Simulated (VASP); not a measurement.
# SrAg5 (P6/mmm) in VASP: further runs

Runs on SrAg5. Level: PBEsol. Tasks: single point, relaxation of cell and atoms.

Everything below comes from runs of VASP 6.6.1. Logs are shortened: lines on timing, memory, paths and dates and some standing lists are left out, and cuts for length are marked.

## Step 1: The cell of the first run

The structure is hexagonal, space group P6/mmm (No. 191). Conventional cell: a = 5.550 Å, b = 5.550 Å, c = 4.680 Å, α = 90.00°, β = 90.00°, γ = 120.00°. Within 4.2 Å of Sr (site symmetry 6/mmm) lie 18 Ag at 3.20 to 3.63 Å. Within 3.7 Å of Ag (site symmetry -6m2) lie 9 Ag at 2.84 to 3.20 Å and 3 Sr at 3.20 Å. Ag (site symmetry mmm) has 8 Ag at 2.77 to 2.84 Å and 4 Sr at 3.63 Å within 3.7 Å.

## Step 2: Single point, PBEsol

Input file INCAR:

```
SYSTEM = SrAg5
PREC     = Accurate       ! precision mode
ENCUT    = 520            ! plane-wave cutoff, eV
EDIFF    = 1E-7           ! SCF threshold, eV
ISMEAR   = 1              ! smearing method
SIGMA    = 0.1            ! smearing width, eV
LREAL    = .FALSE.        ! projectors in reciprocal space
LASPH    = .TRUE.         ! aspherical terms in the spheres
NELM     = 60             ! most SCF steps
ALGO     = Normal         ! electronic algorithm
ISIF     = 2              ! what is computed and relaxed
LWAVE    = .FALSE.        ! write WAVECAR
LCHARG   = .FALSE.        ! write CHGCAR
GGA      = PS             ! functional
NBANDS   = 42             ! bands
```

Input file KPOINTS:

```
regular mesh
0
G
  5 5 5
  0 0 0
```

Input file POSCAR:

```
SrAg5
1.0
    5.5498074459      0.0000000000      0.0000000000
   -2.7749037229      4.8062742342      0.0000000000
    0.0000000000      0.0000000000      4.6801535579
Sr Ag
1 5
Direct
    0.0000000000      0.0000000000      0.0000000000
    0.3333333333      0.6666666667      0.0000000000
    0.6666666667      0.3333333333      0.0000000000
    0.5000000000      0.0000000000      0.5000000000
    0.5000000000      0.5000000000      0.5000000000
    0.0000000000      0.5000000000      0.5000000000
```

Potentials or basis: VASP PAW PBE potentials, release 64 (Sr_sv, Ag).

Launch:

```bash
> cat potpaw_PBE.64/Sr_sv/POTCAR potpaw_PBE.64/Ag/POTCAR > POTCAR
> mpirun -np 1 vasp_std > vasp.out
```

OUTCAR:

```text
SYSTEM = SrAg5
   PREC = Accurate
   ENCUT = 520
   EDIFF = 1E-7
   ISMEAR = 1
   LREAL = .FALSE.
   LASPH = .TRUE.
   NELM = 60
   ISIF = 2
   GGA = PS

 ion  position               nearest neighbor table
   1  0.000  0.000  0.000-   2 3.20   3 3.20   2 3.20   3 3.20   3 3.20   2 3.20   6 3.63   6 3.63
                             6 3.63   6 3.63   5 3.63   5 3.63   5 3.63   5 3.63   4 3.63   4 3.63
   2  0.333  0.667  0.000-   4 2.84   4 2.84   6 2.84   6 2.84   5 2.84   5 2.84   3 3.20   1 3.20
                             3 3.20   1 3.20   1 3.20   3 3.20
   3  0.667  0.333  0.000-   4 2.84   4 2.84   6 2.84   6 2.84   5 2.84   5 2.84   2 3.20   1 3.20
                             2 3.20   1 3.20   1 3.20   2 3.20
   4  0.500  0.000  0.500-   5 2.77   5 2.77   6 2.77   6 2.77   2 2.84   3 2.84   2 2.84   3 2.84
                             1 3.63   1 3.63   1 3.63   1 3.63
   5  0.500  0.500  0.500-   4 2.77   4 2.77   6 2.77   6 2.77   2 2.84   3 2.84   2 2.84   3 2.84
                             1 3.63   1 3.63   1 3.63   1 3.63
   6  0.000  0.500  0.500-   4 2.77   4 2.77   5 2.77   5 2.77   2 2.84   3 2.84   2 2.84   3 2.84
                             1 3.63   1 3.63   1 3.63   1 3.63

  LATTYP: Found a hexagonal cell.
 ALAT       =     5.5498074459
 C/A-ratio  =     0.8433001692

  Lattice vectors:

 A1 = (   5.5498074459,   0.0000000000,   0.0000000000)
 A2 = (  -2.7749037229,   4.8062742342,   0.0000000000)
 A3 = (   0.0000000000,   0.0000000000,   4.6801535579)

Analysis of symmetry for initial positions (statically):
=====================================================================
 Subroutine PRICEL returns:
 Original cell was already a primitive cell.

 Routine SETGRP: Setting up the symmetry group for a
 hexagonal supercell.

 Subroutine GETGRP returns: Found 24 space group operations
 (whereof 24 operations were pure point group operations)
 out of a pool of 24 trial point group operations.

The static configuration has the point symmetry D_6h.

Analysis of symmetry for dynamics (positions and initial velocities):
=====================================================================
 Subroutine PRICEL returns:
 Original cell was already a primitive cell.

 Routine SETGRP: Setting up the symmetry group for a
 hexagonal supercell.

 Subroutine GETGRP returns: Found 24 space group operations
 (whereof 24 operations were pure point group operations)
 out of a pool of 24 trial point group operations.

The dynamic configuration has the point symmetry D_6h.

 Subroutine INISYM returns: Found 24 space group operations
 (whereof 24 operations are pure point group operations),
 and found     1 'primitive' translations

----------------------------------------------------------------------------------------

                                     Primitive cell

  volume of cell :     124.8379

  direct lattice vectors                    reciprocal lattice vectors
     5.549807446  0.000000000  0.000000000     0.180186432  0.104030685  0.000000000
    -2.774903723  4.806274234  0.000000000     0.000000000  0.208061370  0.000000000
     0.000000000  0.000000000  4.680153558     0.000000000  0.000000000  0.213668203

  length of vectors
     5.549807446  5.549807446  4.680153558     0.208061370  0.208061370  0.213668203

  position of ions in fractional coordinates (direct lattice)
     0.000000000  0.000000000  0.000000000
     0.333333333  0.666666667  0.000000000
     0.666666667  0.333333333  0.000000000
     0.500000000  0.000000000  0.500000000
     0.500000000  0.500000000  0.500000000
     0.000000000  0.500000000  0.500000000

  ion indices of the primitive-cell ions
   primitive index   ion index
                 1           1
                 2           2
                 3           3
                 4           4
                 5           5
                 6           6

----------------------------------------------------------------------------------------

 KPOINTS: regular mesh

Automatic generation of k-mesh.
 Grid dimensions read from file:
 generate k-points for:    5    5    5

 Generating k-lattice:

  Cartesian coordinates                     Fractional coordinates (reciprocal lattice)
     0.036037286  0.020806137  0.000000000     0.200000000  0.000000000  0.000000000
     0.000000000  0.041612274  0.000000000     0.000000000  0.200000000  0.000000000
     0.000000000  0.000000000  0.042733641     0.000000000  0.000000000  0.200000000

  Length of vectors
     0.041612274  0.041612274  0.042733641

  Shift w.r.t. Gamma in fractional coordinates (k-lattice)
     0.000000000  0.000000000  0.000000000

 Subroutine IBZKPT returns following result:
 ===========================================

 Found     15 irreducible k-points:

 Following reciprocal coordinates:
            Coordinates               Weight
  0.000000  0.000000  0.000000      1.000000
  0.200000 -0.000000  0.000000      6.000000
  0.400000 -0.000000  0.000000      6.000000
  0.200000  0.200000  0.000000      6.000000
  0.400000  0.200000  0.000000      6.000000
  0.000000  0.000000  0.200000      2.000000
  0.200000 -0.000000  0.200000     12.000000
  0.400000 -0.000000  0.200000     12.000000
  0.200000  0.200000  0.200000     12.000000
  0.400000  0.200000  0.200000     12.000000
  0.000000  0.000000  0.400000      2.000000
  0.200000 -0.000000  0.400000     12.000000
  0.400000 -0.000000  0.400000     12.000000
  0.200000  0.200000  0.400000     12.000000
  0.400000  0.200000  0.400000     12.000000
   k-points           NKPTS =     15   k-points in BZ     NKDIM =     15   number of bands    NBANDS=     42
   number of dos      NEDOS =    301   number of ions     NIONS =      6
   total plane-waves  NPLWV =  63504
   dimension x,y,z NGX =    42 NGY =   42 NGZ =   36
   dimension x,y,z NGXF=    84 NGYF=   84 NGZF=   72
   ions per type =               1   5
   NGX,Y,Z   is equivalent  to a cutoff of  12.58, 12.58, 12.79 a.u.
   NGXF,Y,Z  is equivalent  to a cutoff of  25.16, 25.16, 25.58 a.u.
 SYSTEM =  SrAg5
   PREC   = accura    normal or accurate (medium, high low for compatibility)
   ISTART =      0    job   : 0-new  1-cont  2-samecut
   ICHARG =      2    charge: 1-file 2-atom 10-const
   ISPIN  =      1    spin polarized calculation?
   LNONCOLLINEAR =      F non collinear calculations
   LSORBIT =      F    spin-orbit coupling
   LASPH  =      T    aspherical Exc in radial PAW
   ENCUT  =  520.0 eV  38.22 Ry    6.18 a.u.  10.32 10.32  8.70*2*pi/ulx,y,z
   NELM   =     60;   NELMIN=  2; NELMDL= -5     # of ELM steps
   EDIFF  = 0.1E-06   stopping-criterion for ELM
   LREAL  =      F    real-space projection
   EDIFFG = 0.1E-05   stopping-criterion for IOM
   NSW    =      0    number of steps for IOM
   IBRION =     -1    ionic relax: 0-MD 1-quasi-New 2-CG
   NFREE  =      0    steps in history (QN), initial steepest desc. (CG)
   ISIF   =      2    stress and relaxation
   ISYM   =      2    0-nonsym 1-usesym 2-fastsym
   POTIM  = 0.5000    time-step for ionic-motion
   TEBEG  =    0.0;   TEEND  =   0.0 temperature during run
   PSTRESS=    0.0 pullay stress
   NELECT =      65.0000    total number of electrons
   NUPDOWN=      -1.0000    fix difference up-down
   EMIN   =  10.00;   EMAX   =-10.00  energy-range for DOS
   EFERMI =   0.00;   METHOD = LEGACY
   ISMEAR =     1;   SIGMA  =   0.10  broadening in eV -4-tet -1-fermi 0-gaus
   EFERMI_NEDOS =   21; number of points for ismear=-14 and -15
   IALGO  =     38    algorithm
   IMIX   =      4    mixing-type and parameters
     AMIX     =   0.40;   BMIX     =  1.00
     AMIX_MAG =   1.60;   BMIX_MAG =  1.00
  volume/ion in A,a.u.               =      20.81       140.41
  Fermi-wavevector in a.u.,A,eV,Ry     =   1.317034  2.488834 23.600386  1.734579
  Thomas-Fermi vector in A             =   2.447104
   LORBIT       =      0    0 simple, 1 ext, 2 COOP (PROOUT), +10 PAW based schemes
   GGA     = PS    functional components
   LHFCALC =     F    Hartree Fock is set to
   AEXX    =    0.0000 exact exchange contribution
   IVDW    =     0    specifies the selected vdW correction
   LEPSILON=     F    determine dielectric tensor
   LRPA    =     F    only Hartree local field effects (RPA)
 non-spin polarized calculation
 Methfessel and Paxton  Order N= 1 SIGMA  =   0.10
  energy-cutoff  :      520.00
  volume of cell :      124.84
 maximum number of plane-waves:      3389
 NGX is ok and might be reduce to    42
   NGX = 21   NGY = 21   NGZ = 17

 number of electron      65.0000006 magnetization

 Free energy of the ion-electron system (eV)
  ---------------------------------------------------
  ext. energy  EPLUGINS =         0.00000000
  ---------------------------------------------------
  free energy    TOTEN  =       -19.39669571 eV

  energy without entropy =      -19.40025987  energy(sigma->0) =      -19.39788376

 E-fermi :   6.4876     XC(G=0): -11.1636

 val. band max:        6.4349257817   @ k =   0.0000   0.0000   0.2000
 cond. band min:       6.5876041712   @ k =   0.4000  -0.0000   0.0000
 fundamental gap:      0.1526783896
 Fermi energy:         6.4875580786

 k-point     1 :       0.0000    0.0000    0.0000
  band No.  band energies     occupation
      1     -29.0712      2.00000
      2     -11.1513      2.00000
      3     -11.1513      2.00000
      4     -11.1103      2.00000
      5      -1.0336      2.00000
      6       0.0979      2.00000
[... 34 lines left out ...]
     41      13.0121      0.00000
     42      13.0121      0.00000

 k-point     2 :       0.2000   -0.0000    0.0000
  band No.  band energies     occupation
      1     -29.0710      2.00000
      2     -11.1581      2.00000
      3     -11.1513      2.00000
      4     -11.1109      2.00000
      5      -0.7928      2.00000
      6       0.3001      2.00000
[... 34 lines left out ...]
     41      12.5330      0.00000
     42      13.2896      0.00000

 k-point     3 :       0.4000   -0.0000    0.0000
  band No.  band energies     occupation
      1     -29.0707      2.00000
      2     -11.1689      2.00000
      3     -11.1513      2.00000
      4     -11.1118      2.00000
      5      -0.2699      2.00000
      6       0.6596      2.00000
[... 34 lines left out ...]
     41      12.5185      0.00000
     42      12.9348      0.00000

 k-point     4 :       0.2000    0.2000    0.0000
  band No.  band energies     occupation
      1     -29.0708      2.00000
      2     -11.1646      2.00000
      3     -11.1535      2.00000
      4     -11.1116      2.00000
      5      -0.3852      2.00000
      6       0.5896      2.00000
[... 439 lines left out ...]
     41      12.6633      0.00000
     42      13.3702      0.00000

 k-point    14 :       0.2000    0.2000    0.4000
  band No.  band energies     occupation
      1     -29.0695      2.00000
      2     -11.1583      2.00000
      3     -11.1544      2.00000
      4     -11.1495      2.00000
      5       0.1344      2.00000
      6       0.2188      2.00000
[... 34 lines left out ...]
     41      12.4596      0.00000
     42      12.8207      0.00000

 k-point    15 :       0.4000    0.2000    0.4000
  band No.  band energies     occupation
      1     -29.0694      2.00000
      2     -11.1594      2.00000
      3     -11.1536      2.00000
      4     -11.1510      2.00000
      5       0.3255      2.00000
      6       0.4238      2.00000
[... 34 lines left out ...]
     41      13.1215      0.00000
     42      14.2702      0.00000

------------------------ aborting loop because EDIFF is reached ----------------------------------------

  FORCE on cell =-STRESS in cart. coord.  units (eV):
  Direction    XX          YY          ZZ          XY          YZ          ZX
  --------------------------------------------------------------------------------------
  -------------------------------------------------------------------------------------
  Total       -0.0543411     -0.0543411     -0.0462714     -0.0000000     -0.0000000     -0.0000000
  in kB       -0.6974174     -0.6974174     -0.5938505     -0.0000000     -0.0000000     -0.0000000
  external PRESSURE =      -0.6628951 kB  Pullay stress =       0.0000000 kB

 VOLUME and BASIS-vectors are now :
 -----------------------------------------------------------------------------
  energy-cutoff  :      520.00
  volume of cell :      124.84
      direct lattice vectors                 reciprocal lattice vectors
     5.549807446  0.000000000  0.000000000     0.180186432  0.104030685  0.000000000
    -2.774903723  4.806274234  0.000000000     0.000000000  0.208061370  0.000000000
     0.000000000  0.000000000  4.680153558     0.000000000  0.000000000  0.213668203

 POSITION                                       TOTAL-FORCE (eV/Angst)
 -----------------------------------------------------------------------------------
      0.00000      0.00000      0.00000         0.000000      0.000000      0.000000
     -0.00000      3.20418      0.00000        -0.000000      0.000000      0.000000
      2.77490      1.60209      0.00000         0.000000     -0.000000      0.000000
      2.77490      0.00000      2.34008        -0.000000      0.000000      0.000000
      1.38745      2.40314      2.34008        -0.000000      0.000000      0.000000
     -1.38745      2.40314      2.34008         0.000000      0.000000      0.000000
 -----------------------------------------------------------------------------------
    total drift:                               -0.000000      0.000000      0.000000

  FREE ENERGIE OF THE ION-ELECTRON SYSTEM (eV)
  ---------------------------------------------------
  free  energy   TOTEN  =       -19.3966957073 eV

  energy  without entropy=      -19.4002598660  energy(sigma->0) =      -19.39788376
```

Wall time 45 s (1 thread of Intel Xeon 6975P-C (Granite Rapids), shared host); peak memory 0.26 GiB.

What came out:

| Item | Value |
| --- | --- |
| Free energy | -19.3967 eV |
| Pressure | -0.1 GPa |
| Band gap on the k mesh | zero (an odd number of electrons rules out a gap without spin polarisation) |

Caveat: the PAW data sets were made with another functional, which shifts forces and pressure a little.

[end of part 1 of 2]
